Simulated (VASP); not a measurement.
# La3NbO7 (Cmcm) in VASP: electric field gradients with r2SCAN

Aim: the electric field gradients of La3NbO7 with r2SCAN.

Everything below comes from runs of VASP 6.6.1. Logs are shortened: lines on timing, memory, paths and dates and some standing lists are left out, and cuts for length are marked.

**1. The cell of the first run**

The structure is orthorhombic, space group Cmcm (No. 63). The conventional cell has a = 11.179 Å, b = 7.579 Å, c = 7.813 Å, α = 90.00°, β = 90.00°, γ = 90.00°. La (site symmetry m) has 7 O at 2.34 to 2.73 Å within 3.1 Å. La (site symmetry 2/m) has 8 O at 2.44 to 2.77 Å within 3.2 Å. Nb (site symmetry 2/m) has 6 O at 2.01 to 2.02 Å within 2.7 Å. Within 2.8 Å of O (site symmetry m2m) lie 2 Nb at 2.02 Å and 2 La at 2.73 Å and 4 O at 2.78 Å. O (site symmetry m) has 4 La at 2.34 to 2.44 Å and 5 O at 2.91 to 3.11 Å within 3.2 Å. O (site symmetry 1) has 1 Nb at 2.01 Å and 3 La at 2.49 to 2.77 Å and 7 O at 2.78 to 3.11 Å within 3.2 Å.

**2. Electric field gradients, r2SCAN**

POSCAR reads:

```
La3NbO7
1.0
    5.5895379200     -3.7894816900      0.0000000000
    5.5895379200      3.7894816900      0.0000000000
    0.0000000000      0.0000000000      7.8133556800
La Nb O
6 2 14
Direct
    0.5246780200      0.9286767000      0.7500000000
    0.4753219800      0.0713233000      0.2500000000
    0.0000000000      0.0000000000      0.5000000000
    0.0000000000      0.0000000000      0.0000000000
    0.9286767000      0.5246780200      0.2500000000
    0.0713233000      0.4753219800      0.7500000000
    0.5000000000      0.5000000000      0.0000000000
    0.5000000000      0.5000000000      0.5000000000
    0.4335030000      0.5664970000      0.7500000000
    0.5664970000      0.4335030000      0.2500000000
    0.8944617700      0.8452697100      0.7500000000
    0.1055382300      0.1547302900      0.2500000000
    0.1547302900      0.1055382300      0.7500000000
    0.8452697100      0.8944617700      0.2500000000
    0.8126084000      0.4382901200      0.9662285900
    0.1873916000      0.5617098800      0.4662285900
    0.5617098800      0.1873916000      0.9662285900
    0.4382901200      0.8126084000      0.4662285900
    0.8126084000      0.4382901200      0.5337714100
    0.1873916000      0.5617098800      0.0337714100
    0.4382901200      0.8126084000      0.0337714100
    0.5617098800      0.1873916000      0.5337714100
```

INCAR.step1 reads:

```
SYSTEM = La3NbO7
ALGO = Normal
EDIFF = 1E-4
ENCUT = 520
GGA = PE
ISMEAR = -1
LASPH = .TRUE.
LCHARG = .FALSE.
LREAL = Auto
LWAVE = .TRUE.
NBANDS = 105
NELM = 100
PREC = Accurate
SIGMA = 0.02
```

INCAR.step2 reads:

```
SYSTEM = La3NbO7
ALGO = Normal
EDIFF = 1E-8
ENCUT = 520
ISIF = 2
ISMEAR = -1
ISTART = 1
LASPH = .TRUE.
LCHARG = .FALSE.
LEFG = .TRUE.
LMIXTAU = .TRUE.
LREAL = Auto
LWAVE = .FALSE.
METAGGA = R2SCAN
NBANDS = 105
NELM = 100
PREC = Accurate
SIGMA = 0.02
```

KPOINTS reads:

```
k-points
0
G
  4 4 3
  0 0 0
```

Potentials or basis: VASP PAW PBE potentials, release 64 (La, Nb_sv, O).

Command:

```
$ cat potpaw_PBE.64/La/POTCAR potpaw_PBE.64/Nb_sv/POTCAR potpaw_PBE.64/O/POTCAR > POTCAR
$ cp INCAR.step1 INCAR
$ mpirun -np 1 vasp_std > vasp.out
$ cp INCAR.step2 INCAR
$ mpirun -np 1 vasp_std > vasp.out
```

OUTCAR:

```text
SYSTEM = La3NbO7
   EDIFF = 1E-8
   ENCUT = 520
   ISIF = 2
   ISMEAR = -1
   ISTART = 1
   LASPH = .TRUE.
   LREAL = Auto
   METAGGA = R2SCAN
   NELM = 100
   PREC = Accurate

 ion  position               nearest neighbor table
   1  0.525  0.929  0.750-  13 2.34  11 2.35  18 2.49  21 2.49  17 2.51  22 2.51   9 2.73
   2  0.475  0.071  0.250-  14 2.34  12 2.35  17 2.49  22 2.49  21 2.51  18 2.51  10 2.73
   3  0.000  0.000  0.500-  11 2.44  12 2.44  13 2.44  14 2.44  16 2.77  18 2.77  19 2.77  22 2.77

   4  0.000  0.000  0.000-  11 2.44  12 2.44  13 2.44  14 2.44  15 2.77  17 2.77  20 2.77  21 2.77

   5  0.929  0.525  0.250-  12 2.34  14 2.35  15 2.49  19 2.49  16 2.51  20 2.51  10 2.73
   6  0.071  0.475  0.750-  11 2.34  13 2.35  16 2.49  20 2.49  19 2.51  15 2.51   9 2.73
   7  0.500  0.500  0.000-  15 2.01  17 2.01  20 2.01  21 2.01   9 2.02  10 2.02
   8  0.500  0.500  0.500-  16 2.01  18 2.01  19 2.01  22 2.01   9 2.02  10 2.02
   9  0.434  0.566  0.750-   7 2.02   8 2.02   1 2.73   6 2.73
  10  0.566  0.434  0.250-   7 2.02   8 2.02   2 2.73   5 2.73
  11  0.894  0.845  0.750-   6 2.34   1 2.35   4 2.44   3 2.44
  12  0.106  0.155  0.250-   5 2.34   2 2.35   4 2.44   3 2.44
  13  0.155  0.106  0.750-   1 2.34   6 2.35   4 2.44   3 2.44
  14  0.845  0.894  0.250-   2 2.34   5 2.35   4 2.44   3 2.44
  15  0.813  0.438  0.966-   7 2.01   5 2.49   6 2.51   4 2.77
  16  0.187  0.562  0.466-   8 2.01   6 2.49   5 2.51   3 2.77
  17  0.562  0.187  0.966-   7 2.01   2 2.49   1 2.51   4 2.77
  18  0.438  0.813  0.466-   8 2.01   1 2.49   2 2.51   3 2.77
  19  0.813  0.438  0.534-   8 2.01   5 2.49   6 2.51   3 2.77
  20  0.187  0.562  0.034-   7 2.01   6 2.49   5 2.51   4 2.77
  21  0.438  0.813  0.034-   7 2.01   1 2.49   2 2.51   4 2.77
  22  0.562  0.187  0.534-   8 2.01   2 2.49   1 2.51   3 2.77

  LATTYP: Found a base centered orthorhombic cell.
 ALAT       =     7.5789633800
 B/A-ratio  =     1.4750138349
 C/A-ratio  =     1.0309266965

  Lattice vectors:

 A1 = (  -5.5895379200,  -3.7894816900,   0.0000000000)
 A2 = (   5.5895379200,  -3.7894816900,   0.0000000000)
 A3 = (   0.0000000000,   0.0000000000,   7.8133556800)

Analysis of symmetry for initial positions (statically):
=====================================================================
 Subroutine PRICEL returns:
 Original cell was already a primitive cell.

 Routine SETGRP: Setting up the symmetry group for a
 base centered orthorhombic supercell.

 Subroutine GETGRP returns: Found  8 space group operations
 (whereof  4 operations were pure point group operations)
 out of a pool of  8 trial point group operations.

The static configuration has the point symmetry C_2h.
 The point group associated with its full space group is D_2h.

Analysis of symmetry for dynamics (positions and initial velocities):
=====================================================================
 Subroutine PRICEL returns:
 Original cell was already a primitive cell.

 Routine SETGRP: Setting up the symmetry group for a
 base centered orthorhombic supercell.

 Subroutine GETGRP returns: Found  8 space group operations
 (whereof  4 operations were pure point group operations)
 out of a pool of  8 trial point group operations.

The dynamic configuration has the point symmetry C_2h.
 The point group associated with its full space group is D_2h.

 Subroutine INISYM returns: Found  8 space group operations
 (whereof  4 operations are pure point group operations),
 and found     1 'primitive' translations

----------------------------------------------------------------------------------------

                                     Primitive cell

  volume of cell :     330.9964

  direct lattice vectors                    reciprocal lattice vectors
     5.589537920 -3.789481690  0.000000000     0.089452833 -0.131944166  0.000000000
     5.589537920  3.789481690  0.000000000     0.089452833  0.131944166  0.000000000
     0.000000000  0.000000000  7.813355680     0.000000000  0.000000000  0.127985982

  length of vectors
[... 118 lines left out ...]
   ISYM   =      2    0-nonsym 1-usesym 2-fastsym
   POTIM  = 0.5000    time-step for ionic-motion
   TEBEG  =    0.0;   TEEND  =   0.0 temperature during run
   PSTRESS=    0.0 pullay stress
   NELECT =     176.0000    total number of electrons
   NUPDOWN=      -1.0000    fix difference up-down
   EMIN   =  10.00;   EMAX   =-10.00  energy-range for DOS
   EFERMI =   0.00;   METHOD = LEGACY
   ISMEAR =    -1;   SIGMA  =   0.02  broadening in eV -4-tet -1-fermi 0-gaus
   EFERMI_NEDOS =   21; number of points for ismear=-14 and -15
   IALGO  =     38    algorithm
   IMIX   =      4    mixing-type and parameters
     AMIX     =   0.40;   BMIX     =  1.00
     AMIX_MAG =   1.60;   BMIX_MAG =  1.00
  volume/ion in A,a.u.               =      15.05       101.53
  Fermi-wavevector in a.u.,A,eV,Ry     =   1.326288  2.506322 23.933202  1.759041
  Thomas-Fermi vector in A             =   2.455686
   LORBIT       =      0    0 simple, 1 ext, 2 COOP (PROOUT), +10 PAW based schemes
   METAGGA = R2SCAN    functional components
   LHFCALC =     F    Hartree Fock is set to
   AEXX    =    0.0000 exact exchange contribution
   IVDW    =     0    specifies the selected vdW correction
   LEPSILON=     F    determine dielectric tensor
   LRPA    =     F    only Hartree local field effects (RPA)
 non-spin polarized calculation
  energy-cutoff  :      520.00
  volume of cell :      331.00
 maximum number of plane-waves:      8938
   NGX = 25   NGY = 25   NGZ = 29

 number of electron     176.0000015 magnetization

 Free energy of the ion-electron system (eV)
  ---------------------------------------------------
  ext. energy  EPLUGINS =         0.00000000
  ---------------------------------------------------
  free energy    TOTEN  =      -391.31028189 eV

  energy without entropy =     -391.31028189  energy(sigma->0) =     -391.31028189

 E-fermi :   5.7611     XC(G=0): -11.2065

 val. band max:        5.3183451805   @ k =   0.5000   0.5000   0.0000
 cond. band min:       8.4740382231   @ k =   0.0000   0.0000   0.0000
 fundamental gap:      3.1556930425
 Fermi energy:         5.7610845172

 k-point     1 :       0.0000    0.0000    0.0000
  band No.  band energies     occupation
      1     -51.2241      2.00000
      2     -51.2204      2.00000
      3     -26.7713      2.00000
      4     -26.6147      2.00000
      5     -26.5901      2.00000
      6     -26.5812      2.00000
[... 1431 lines left out ...]
     99      10.8331      0.00000
    100      10.8527      0.00000
 [bands above 100 left out]

------------------------ aborting loop because EDIFF is reached ----------------------------------------

  FORCE on cell =-STRESS in cart. coord.  units (eV):
  Direction    XX          YY          ZZ          XY          YZ          ZX
  --------------------------------------------------------------------------------------
  -------------------------------------------------------------------------------------
  Total       -3.3928967     -4.0469053     -3.2030369      0.0000000      0.0000000      0.0000000
  in kB      -16.4232047    -19.5889121    -15.5041946      0.0000000      0.0000000      0.0000000
  external PRESSURE =     -17.1721038 kB  Pullay stress =       0.0000000 kB

 VOLUME and BASIS-vectors are now :
 -----------------------------------------------------------------------------
  energy-cutoff  :      520.00
  volume of cell :      331.00
      direct lattice vectors                 reciprocal lattice vectors
     5.589537920 -3.789481690  0.000000000     0.089452833 -0.131944166  0.000000000
     5.589537920  3.789481690  0.000000000     0.089452833  0.131944166  0.000000000
     0.000000000  0.000000000  7.813355680     0.000000000  0.000000000  0.127985982

 POSITION                                       TOTAL-FORCE (eV/Angst)
 -----------------------------------------------------------------------------------
      8.12358      1.53095      5.86002        -0.017375     -0.024283      0.000000
      3.05549     -1.53095      1.95334         0.017375      0.024283     -0.000000
      0.00000      0.00000      3.90668        -0.000000     -0.000000      0.000000
      0.00000      0.00000      0.00000        -0.000000     -0.000000      0.000000
      8.12358     -1.53095      1.95334        -0.017375      0.024283      0.000000
      3.05549      1.53095      5.86002         0.017375     -0.024283      0.000000
[... 14 lines left out ...]
      6.99194      1.41847      0.26387        -0.353611     -0.347762     -0.060048
      4.18713     -1.41847      4.17055         0.353611      0.347762     -0.060048
 -----------------------------------------------------------------------------------
    total drift:                               -0.000000      0.000000     -0.000000

  FREE ENERGIE OF THE ION-ELECTRON SYSTEM (eV)
  ---------------------------------------------------
  free  energy   TOTEN  =      -391.3102818895 eV

  energy  without entropy=     -391.3102818895  energy(sigma->0) =     -391.31028189

 Electric field gradients (V/A^2)
---------------------------------------------------------------------
 ion       V_xx      V_yy      V_zz      V_xy      V_xz      V_yz
---------------------------------------------------------------------
   1     -54.137    70.835   -16.699   175.126     0.000     0.000
   2     -54.137    70.835   -16.699   175.126    -0.000     0.000
   3      10.820   184.358  -195.178    -0.000     0.000    25.026
   4      10.820   184.358  -195.178    -0.000    -0.000   -25.026
   5     -54.137    70.835   -16.699  -175.126     0.000    -0.000
   6     -54.137    70.835   -16.699  -175.126    -0.000     0.000
[... 14 lines left out ...]
  21      -9.744     8.038     1.707    -4.823     3.494    -5.312
  22      -9.744     8.038     1.707    -4.823    -3.494     5.312
---------------------------------------------------------------------

 Electric field gradients after diagonalization (V/A^2)
 (convention: |V_zz| > |V_xx| > |V_yy|)
----------------------------------------------------------------------
 ion       V_xx      V_yy      V_zz     asymmetry (V_yy - V_xx)/ V_zz
----------------------------------------------------------------------
   1    -177.590   -16.699   194.289       0.828
   2    -177.590   -16.699   194.289       0.828
   3     186.001    10.820  -196.821       0.890
   4     186.001    10.820  -196.821       0.890
   5    -177.590   -16.699   194.289       0.828
   6    -177.590   -16.699   194.289       0.828
[... 14 lines left out ...]
  21     -11.351    -1.274    12.625       0.798
  22     -11.351    -1.274    12.625       0.798
----------------------------------------------------------------------

           NMR quadrupolar parameters

 Cq : quadrupolar parameter    Cq=e*Q*V_zz/h
 eta: asymmetry parameters     (V_yy - V_xx)/ V_zz
 Q  : nuclear electric quadrupole moment in mb (millibarn)
----------------------------------------------------------------------
 ion       Cq(MHz)       eta       Q (mb)
----------------------------------------------------------------------
   1       0.470       0.828       1.000
   2       0.470       0.828       1.000
   3      -0.476       0.890       1.000
   4      -0.476       0.890       1.000
   5       0.470       0.828       1.000
   6       0.470       0.828       1.000
[... 14 lines left out ...]
  21       0.031       0.798       1.000
  22       0.031       0.798       1.000
----------------------------------------------------------------------
```

Wall time 48 min (1 thread of AMD EPYC 9R45 (Zen 5), shared host); peak memory 0.62 GiB.

Results:

| Item | Value |
| --- | --- |
| Free energy | -391.3103 eV |
| Pressure | -1.7 GPa |
| Largest force | 0.500 eV/Å |
| Band gap on the k mesh | 3.16 eV (least direct gap 3.31 eV) |
| Largest electric field gradient by atom | La +194.3, -196.8 (each value once); Nb +46.6; O -19.7, -13.3, +12.6 (each value once) V/Å² |

Forces in eV/Å, atoms in the order of the input:
```
La  -0.017 -0.024  0.000
La   0.017  0.024  0.000
La   0.000  0.000  0.000
La   0.000  0.000  0.000
La  -0.017  0.024  0.000
La   0.017 -0.024  0.000
Nb   0.000  0.000  0.000
Nb   0.000  0.000  0.000
O    0.000 -0.205  0.000
O    0.000  0.205  0.000
O    0.005  0.005  0.000
O   -0.005 -0.005  0.000
O   -0.005  0.005  0.000
O    0.005 -0.005  0.000
O   -0.354  0.348  0.060
O    0.354 -0.348  0.060
O    0.354  0.348  0.060
O   -0.354 -0.348  0.060
O   -0.354  0.348 -0.060
O    0.354 -0.348 -0.060
O   -0.354 -0.348 -0.060
O    0.354  0.348 -0.060
```

Electric field gradients, principal values (V/Å²):
```csv
atom,least,middle,greatest (by size)
1 La,-16.699,-177.590,194.289
2 La,-16.699,-177.590,194.289
3 La,10.820,186.001,-196.821
4 La,10.820,186.001,-196.821
5 La,-16.699,-177.590,194.289
6 La,-16.699,-177.590,194.289
7 Nb,-8.066,-38.491,46.557
8 Nb,-8.066,-38.491,46.557
9 O,8.924,10.764,-19.688
10 O,8.924,10.764,-19.688
11 O,0.492,12.822,-13.315
12 O,0.492,12.822,-13.315
13 O,0.492,12.822,-13.315
14 O,0.492,12.822,-13.315
15 O,-1.274,-11.351,12.625
16 O,-1.274,-11.351,12.625
17 O,-1.274,-11.351,12.625
18 O,-1.274,-11.351,12.625
19 O,-1.274,-11.351,12.625
20 O,-1.274,-11.351,12.625
21 O,-1.274,-11.351,12.625
22 O,-1.274,-11.351,12.625
```

Caveat: without QUAD_EFG the Cq values of the log hold for a quadrupole moment of 1 mb, not for the nuclei; the PAW data sets were made with another functional, which shifts forces and pressure a little; spin-orbit coupling is left out, which moves the levels of the heavy elements. A k mesh can miss the band edges.
